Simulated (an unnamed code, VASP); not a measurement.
# TaS2 in two plane-wave programs

One calculation is typed for both programs; each brings its own data sets. How far apart do they land? Of the first pair: The structure shown is the start of the unnamed-code relaxation below; VASP solves that cell, so the two are compared at the walk's first step.

Calculated with the unnamed code; plane waves, with VASP 6.6.1 beside it; PBEsol with D3(BJ).

In doubt: warnings of the run leave room for a lower electronic state, so energies may not be the lowest and differences between runs may mislead.

## 1. Set-up

The cell holds 9 atoms: 6 S and 3 Ta. Its edges and angles: a = 3.282 Å, b = 3.282 Å, c = 41.838 Å, α = 90.0°, β = 90.0°, γ = 60.2°. It derives from TaS2. As first built, before any earlier steps moved the atoms or strained the cell (in the runner's words): kind sheets cut from a layered crystal; sheets 3. Vacuum lies along c.

## 2. The unnamed code: relaxation, PBEsol with D3(BJ)

The unnamed code runs on its default PAW (the set named soft_2) files.

The two programs are compared at the cell with which this relaxation starts, whose forces are those of its first step.

File input.yaml:

```yaml
crystal:
  lattice:
    - [3.282334916, 0.0, 0.0]
    - [1.630485047, 2.848726209, 0.0]
    - [0.0, 0.0, 41.838]
  atoms:
    - { symbol: S, position: [0.238, 0.238, 0.820737129] }
    - { symbol: Ta, position: [0.58, 0.58, 0.768894307], spin: -0.6 }
    - { symbol: S, position: [0.238, 0.238, 0.717051484] }
    - { symbol: S, position: [0.738, 0.738, 0.551842822] }
    - { symbol: Ta, position: [0.08, 0.08, 0.5], spin: 0.6 }
    - { symbol: S, position: [0.738, 0.738, 0.448157178] }
    - { symbol: S, position: [0.238, 0.238, 0.282948516] }
    - { symbol: Ta, position: [0.58, 0.58, 0.231105693], spin: -0.6 }
    - { symbol: S, position: [0.238, 0.238, 0.179262871] }
magnetization:
  spin_polarized: true
kpoints:
  mp_grid: { grid: [8, 8, 1] }
scf:
  occupations: { method: fermi_dirac, width: 0.02 }
  n_extra_bands: 9
hamiltonian:
  xc: pbesol
  pseudopotentials: { kind: paw }
  dispersion: d3bj
output:
  forces: true
  write_potential: true
  volumetric_format: []
relax:
  f_tol: 0.03
  max_steps: 45
  cell: { fix: [c, alpha, beta] }
```

On the command line:

```bash
dft run input.yaml --threads 4 --pin off --max-ram 12288MiB --backend cpu --events-out ev --progress --plain --runs-dir out
```

Numbers of over 12 decimals in the logs are rounded to 6 here.

The program printed:

```text
Warning: the band count 47 (scf.n_extra_bands) hosts the net moment |M| = 0.6000 μB (N_el = 75) but caps the reachable moment at 2·n_bands − N_el = 19.0000 μB, below the 48 bands that the automatic rule leaves for it — a moment growing past the seed, or the majority channel's smearing tail, pins there with fewer empty majority states than that count leaves; raise or omit scf.n_extra_bands unless the cap is intended
scf.n_extra_bands = 9 over 38 filled bands (N_el = 75.0): the run solves 47 bands
Engine: dft, x86_64-unknown-linux-gnu
Pseudopotentials: kind: paw
Pseudopotential: S, paw, valence charge 6, recommended cutoff 420 eV (normal), S.paw
Pseudopotential: Ta, paw, valence charge 13, recommended cutoff 420 eV (normal), Ta.paw
Functional definition: PBEsol
  exchange = pbesol_x
  correlation = pbesol_c
Crystal: 9 atoms, lattice volume = 391.205 Å³
Basis set: ecut = 420 eV, 7803 PW (Γ), exchange–correlation on 48×48×576 points (8 copies of the dense FFT grid, shifted against one another)
Bands: 47, of which v1, the nominal top of the filled ones, is band 38 counted from 1 (37 counted from 0)
Symmetry: 4 space group operations
Space group: Amm2 (ITA 38), of the structure as read, at distance tolerance 7.3e-5 Å
Magnetic group: BNS 38.187 (UNI 285), of the structure as read, at distance tolerance 7.3e-5 Å
k-points: 21 of 64 (time reversal used)
Non-local potential: S, projectors of the file, l = 0: 2, l = 1: 2, l = 2: 2
Non-local potential: Ta, projectors of the file, l = 0: 3, l = 1: 2, l = 2: 2, l = 3: 1
PAW form: soft (Blöchl's): semilocal exchange-correlation on the pseudo side does not see the compensation charge
PAW frozen core: S, regenerated for the run's functional, and the local potential with it (the file was generated under x = pbe(κ = 0.804, μ = 0.219515), c = pbe(β = 0.066725))
PAW frozen core: Ta, regenerated for the run's functional, and the local potential with it (the file was generated under x = pbe(κ = 0.804, μ = 0.219515), c = pbe(β = 0.066725))
PAW one-centre angular grid: S, 110 points (default); XC on 64 Gauss nodes
PAW one-centre angular grid: Ta, 590 points (default); XC on 64 Gauss nodes
Initial density: superposition of atomic densities (neutral atoms: chi_scale 0, normalization atom)
Starting moments: Σ|m| = 1.8 μB on 3 of 9 sites
Initial wavefunctions: pseudopotential atomic-orbital guess
Functional: x = pbesol(κ = 0.804, μ = 0.123457), c = pbesol(β = 0.046)
SCF iter   1: F=—  HF=-34730.330807 eV  |F-HF|=—  |Δ(HF+E_count)|=         —  Δρ=1.53e-2 (↑1.36e-2 ↓1.53e-2)  dr2=6.66e0  dr2_m=3.62e-2  M=-0.545 μB ∫|m|=1.655 μB  β_m=0.30  ethr=3.10e-3  ⟨swp⟩=6.9  Hψ=8305  notcnv=0
Mixer restart at iter 1: flushing history
preconditioner: auto → LDOS  [metal: Δε(μ)=0.044 eV  Ē_g=6.494 eV  σ=0.020 eV  W_gap=0.49  n_scr=26 (ndim 8)  ℏωp=13.4 eV  f_vac=0.439  D(μ)=15.03/eV (n_scr^D=148)]
spin=Collinear: LDOS preconditioning applied to the charge; magnetization (m = ρ↑ − ρ↓) channel mixes plain (no charge-response kernel on spin).
SCF iter   2: F=—  HF=-34729.691519 eV  |F-HF|=—  |Δ(HF+E_count)|=   6.39e-1  Δρ=1.02e-2 (↑8.94e-3 ↓1.02e-2)  dr2=2.70e0  dr2_m=2.30e-2  M=-0.503 μB ∫|m|=1.539 μB  β_m=0.55  ethr=3.10e-3  ⟨swp⟩=3.2  Hψ=3285  notcnv=0  defer=96
SCF iter   3: F=—  HF=-34729.389811 eV  |F-HF|=—  |Δ(HF+E_count)|=   3.02e-1  Δρ=2.68e-3 (↑2.52e-3 ↓2.68e-3)  dr2=7.54e-2  dr2_m=7.07e-3  M=-0.416 μB ∫|m|=1.262 μB  β_m=0.76  ethr=3.10e-3  ⟨swp⟩=3.4  Hψ=3551  notcnv=0  defer=96
SCF iter   4: F=—  HF=-34729.434290 eV  |F-HF|=—  |Δ(HF+E_count)|=         —  Δρ=1.33e-3 (↑1.12e-3 ↓1.33e-3)  dr2=1.51e-2  dr2_m=3.32e-3  M=-0.354 μB ∫|m|=1.052 μB  β_m=0.76  ethr=1.01e-4  ⟨swp⟩=3.1  Hψ=4046  notcnv=0  defer=90
SCF iter   5: F=—  HF=-34729.434706 eV  |F-HF|=—  |Δ(HF+E_count)|=         —  Δρ=5.75e-4 (↑5.75e-4 ↓5.72e-4)  dr2=8.12e-4  dr2_m=1.06e-3  M=-0.362 μB ∫|m|=1.090 μB  β_m=0.76  ethr=2.01e-5  ⟨swp⟩=2.9  Hψ=3926  notcnv=0  defer=90
SCF iter   6: F=—  HF=-34729.434904 eV  |F-HF|=—  |Δ(HF+E_count)|=   1.98e-4  Δρ=3.34e-4 (↑3.34e-4 ↓3.15e-4)  dr2=2.68e-4  dr2_m=3.58e-4  M=-0.365 μB ∫|m|=1.112 μB  β_m=0.88  ethr=1.08e-6  ⟨swp⟩=3.2  Hψ=3816  notcnv=0  defer=90
SCF iter   7: F=—  HF=-34729.434943 eV  |F-HF|=—  |Δ(HF+E_count)|=   3.90e-5  Δρ=1.46e-4 (↑1.43e-4 ↓1.46e-4)  dr2=6.54e-5  dr2_m=6.50e-5  M=-0.367 μB ∫|m|=1.128 μB  β_m=0.94  ethr=3.57e-7  ⟨swp⟩=2.2  Hψ=3159  notcnv=0  defer=90
SCF iter   8: F=—  HF=-34729.434943 eV  |F-HF|=—  |Δ(HF+E_count)|=   3.40e-7  Δρ=2.99e-5 (↑2.85e-5 ↓2.99e-5)  dr2=6.05e-6  dr2_m=2.46e-6  M=-0.371 μB ∫|m|=1.146 μB  β_m=0.97  ethr=8.72e-8  ⟨swp⟩=2.8  Hψ=4202  notcnv=0  defer=90
SCF iter   9: F=—  HF=-34729.434944 eV  |F-HF|=—  |Δ(HF+E_count)|=   8.72e-7  Δρ=1.06e-5 (↑1.06e-5 ↓9.65e-6)  dr2=6.19e-7  dr2_m=2.88e-7  M=-0.372 μB ∫|m|=1.150 μB  β_m=0.98  ethr=8.07e-9  ⟨swp⟩=2.6  Hψ=3730  notcnv=0  defer=90
[...]
SCF 29 converged in 13 iterations: F = -34741.447661 eV  dr2 = 3.20e-9
relax step  29: F+E_penalty+E_count = -34741.44766096 eV  Δ(F+E_penalty+E_count) = -6.675e-2 eV  max|allowed force component| = 6.980e-2 eV/Å  Δτ_max = 0.1951 Å  P = -0.362 GPa  Ω = 387.086 Å³  energy of the carried Pulay correction = +1.890e-4 eV  fix = [c, alpha, beta]  reactions: c -0.993 GPa  (13 SCF iters, dr2 threshold 2.57e-7 eV, accepted)
Crystal: 9 atoms, lattice volume = 386.367 Å³
Basis set: ecut = 420 eV, 7707 PW (Γ), exchange–correlation on 48×48×576 points (8 copies of the dense FFT grid, shifted against one another)
[...]
preconditioner: auto → Resta (q_TF=auto, 2.076 Å⁻¹)  ε∞=3.6  [insulator: Δε(μ)=0.088 eV  Ē_g=8.347 eV  σ=0.020 eV  W_gap=0.52  n_scr=26 (ndim 8)  ℏωp=13.5 eV  f_vac=0.523  D(μ)=7.41/eV (n_scr^D=24)  ε∞_Penn≈3.6  vacuum switching on, ρ_ref=5.1e-3 e/Å³]
spin=Collinear: Resta preconditioning applied to the charge; magnetization (m = ρ↑ − ρ↓) channel mixes plain (no charge-response kernel on spin).
[...]
preconditioner: auto → LDOS  [metal: Δε(μ)=0.026 eV  Ē_g=8.350 eV  σ=0.020 eV  W_gap=0.31  n_scr=26 (ndim 8)  ℏωp=13.5 eV  f_vac=0.523  D(μ)=8.22/eV (n_scr^D=26)]
spin=Collinear: LDOS preconditioning applied to the charge; magnetization (m = ρ↑ − ρ↓) channel mixes plain (no charge-response kernel on spin).
[...]
SCF 30 converged in 13 iterations: F = -34741.523667 eV  dr2 = 1.90e-9
relax step  30: F+E_penalty+E_count = -34741.52366703 eV  Δ(F+E_penalty+E_count) = -7.601e-2 eV  max|allowed force component| = 1.025e-1 eV/Å  Δτ_max = 0.2000 Å  P = -0.361 GPa  Ω = 386.367 Å³  energy of the carried Pulay correction = +2.221e-4 eV  fix = [c, alpha, beta]  reactions: c -1.075 GPa  (13 SCF iters, dr2 threshold 3.05e-7 eV, accepted)
Crystal: 9 atoms, lattice volume = 385.493 Å³
Basis set: ecut = 420 eV, 7695 PW (Γ), exchange–correlation on 48×48×576 points (8 copies of the dense FFT grid, shifted against one another)
[...]
preconditioner: auto → LDOS  [metal: Δε(μ)=0.005 eV  Ē_g=8.365 eV  σ=0.020 eV  W_gap=0.06  n_scr=26 (ndim 8)  ℏωp=13.5 eV  f_vac=0.532  D(μ)=6.86/eV (n_scr^D=22)]
spin=Collinear: LDOS preconditioning applied to the charge; magnetization (m = ρ↑ − ρ↓) channel mixes plain (no charge-response kernel on spin).
SCF iter   2: F=—  HF=-34741.630049 eV  |F-HF|=—  |Δ(HF+E_count)|=   3.99e-2  Δρ=4.35e-3 (↑4.35e-3 ↓3.87e-3)  dr2=2.43e-1  dr2_m=9.23e-3  M=-0.243 μB ∫|m|=0.641 μB  β_m=0.59  ethr=6.65e-4  ⟨swp⟩=1.1  Hψ=1980  notcnv=0
SCF iter   3: F=—  HF=-34741.605589 eV  |F-HF|=—  |Δ(HF+E_count)|=   2.45e-2  Δρ=3.96e-4 (↑3.96e-4 ↓3.82e-4)  dr2=2.92e-3  dr2_m=1.32e-4  M=-0.252 μB ∫|m|=0.636 μB  β_m=0.66  ethr=3.25e-4  ⟨swp⟩=4.0  Hψ=3144  notcnv=0  defer=9
SCF iter   4: F=—  HF=-34741.606319 eV  |F-HF|=—  |Δ(HF+E_count)|=   7.30e-4  Δρ=1.23e-4 (↑1.23e-4 ↓1.17e-4)  dr2=4.73e-4  dr2_m=9.14e-6  M=-0.255 μB ∫|m|=0.634 μB  β_m=0.73  ethr=3.89e-6  ⟨swp⟩=3.2  Hψ=4099  notcnv=0  defer=17
SCF iter   5: F=—  HF=-34741.606340 eV  |F-HF|=—  |Δ(HF+E_count)|=   2.17e-5  Δρ=3.41e-5 (↑3.41e-5 ↓3.14e-5)  dr2=1.64e-5  dr2_m=3.94e-7  M=-0.257 μB ∫|m|=0.632 μB  β_m=0.74  ethr=6.30e-7  ⟨swp⟩=2.0  Hψ=2958  notcnv=0  defer=18
SCF iter   6: F=—  HF=-34741.606346 eV  |F-HF|=—  |Δ(HF+E_count)|=   5.61e-6  Δρ=1.05e-5 (↑1.05e-5 ↓1.01e-5)  dr2=2.06e-6  dr2_m=1.38e-7  M=-0.257 μB ∫|m|=0.631 μB  β_m=0.76  ethr=2.19e-8  ⟨swp⟩=2.3  Hψ=3442  notcnv=0  defer=18
iter 7 did not close the SCF: its close was put off for a magnetic moment that had not settled (scf_convergence_deferred on its scf_iter line)
SCF iter   7: F=-34741.606347 eV  HF=-34741.606347 eV  |F-HF|=2.71e-7  |Δ(HF+E_count)|=   1.39e-6  Δρ=4.25e-6 (↑4.25e-6 ↓2.57e-6)  dr2=5.96e-7  dr2_m=1.87e-8  M=-0.257 μB ∫|m|=0.631 μB  β_m=0.79  ethr=8.76e-10  ⟨swp⟩=9.8  Hψ=16768  notcnv=0
iter 8 did not close the SCF: its close was put off for a magnetic moment that had not settled (scf_convergence_deferred on its scf_iter line)
SCF iter   8: F=-34741.606348 eV  HF=-34741.606348 eV  |F-HF|=4.88e-8  |Δ(HF+E_count)|=   2.36e-7  Δρ=1.72e-6 (↑1.72e-6 ↓1.24e-6)  dr2=2.14e-8  dr2_m=6.10e-9  M=-0.257 μB ∫|m|=0.631 μB  β_m=0.88  ethr=7.95e-10  ⟨swp⟩=9.2  Hψ=15007  notcnv=0
iter 9 did not cl
```

The job ended after 13 min (4 threads of Intel Xeon Platinum 8488C (Sapphire Rapids), shared host; peak memory 1.3 GiB).

[end of part 1 of 2]

[Lines on the potential files, build, host, timing and source positions are cut from VASP's logs without a mark.]

[Logs are printed without paths, hosts, clocks, repeated set-up lines and the standing remarks that a program may print on its own settings, such as how far it seeks lower states.]

[Hosts, paths, dates, database ids (printed as entryN), source tags and the programs' standing remarks are cut or masked in the printed files.]

[VASP runs that did not converge can be left out without a line of their own.]
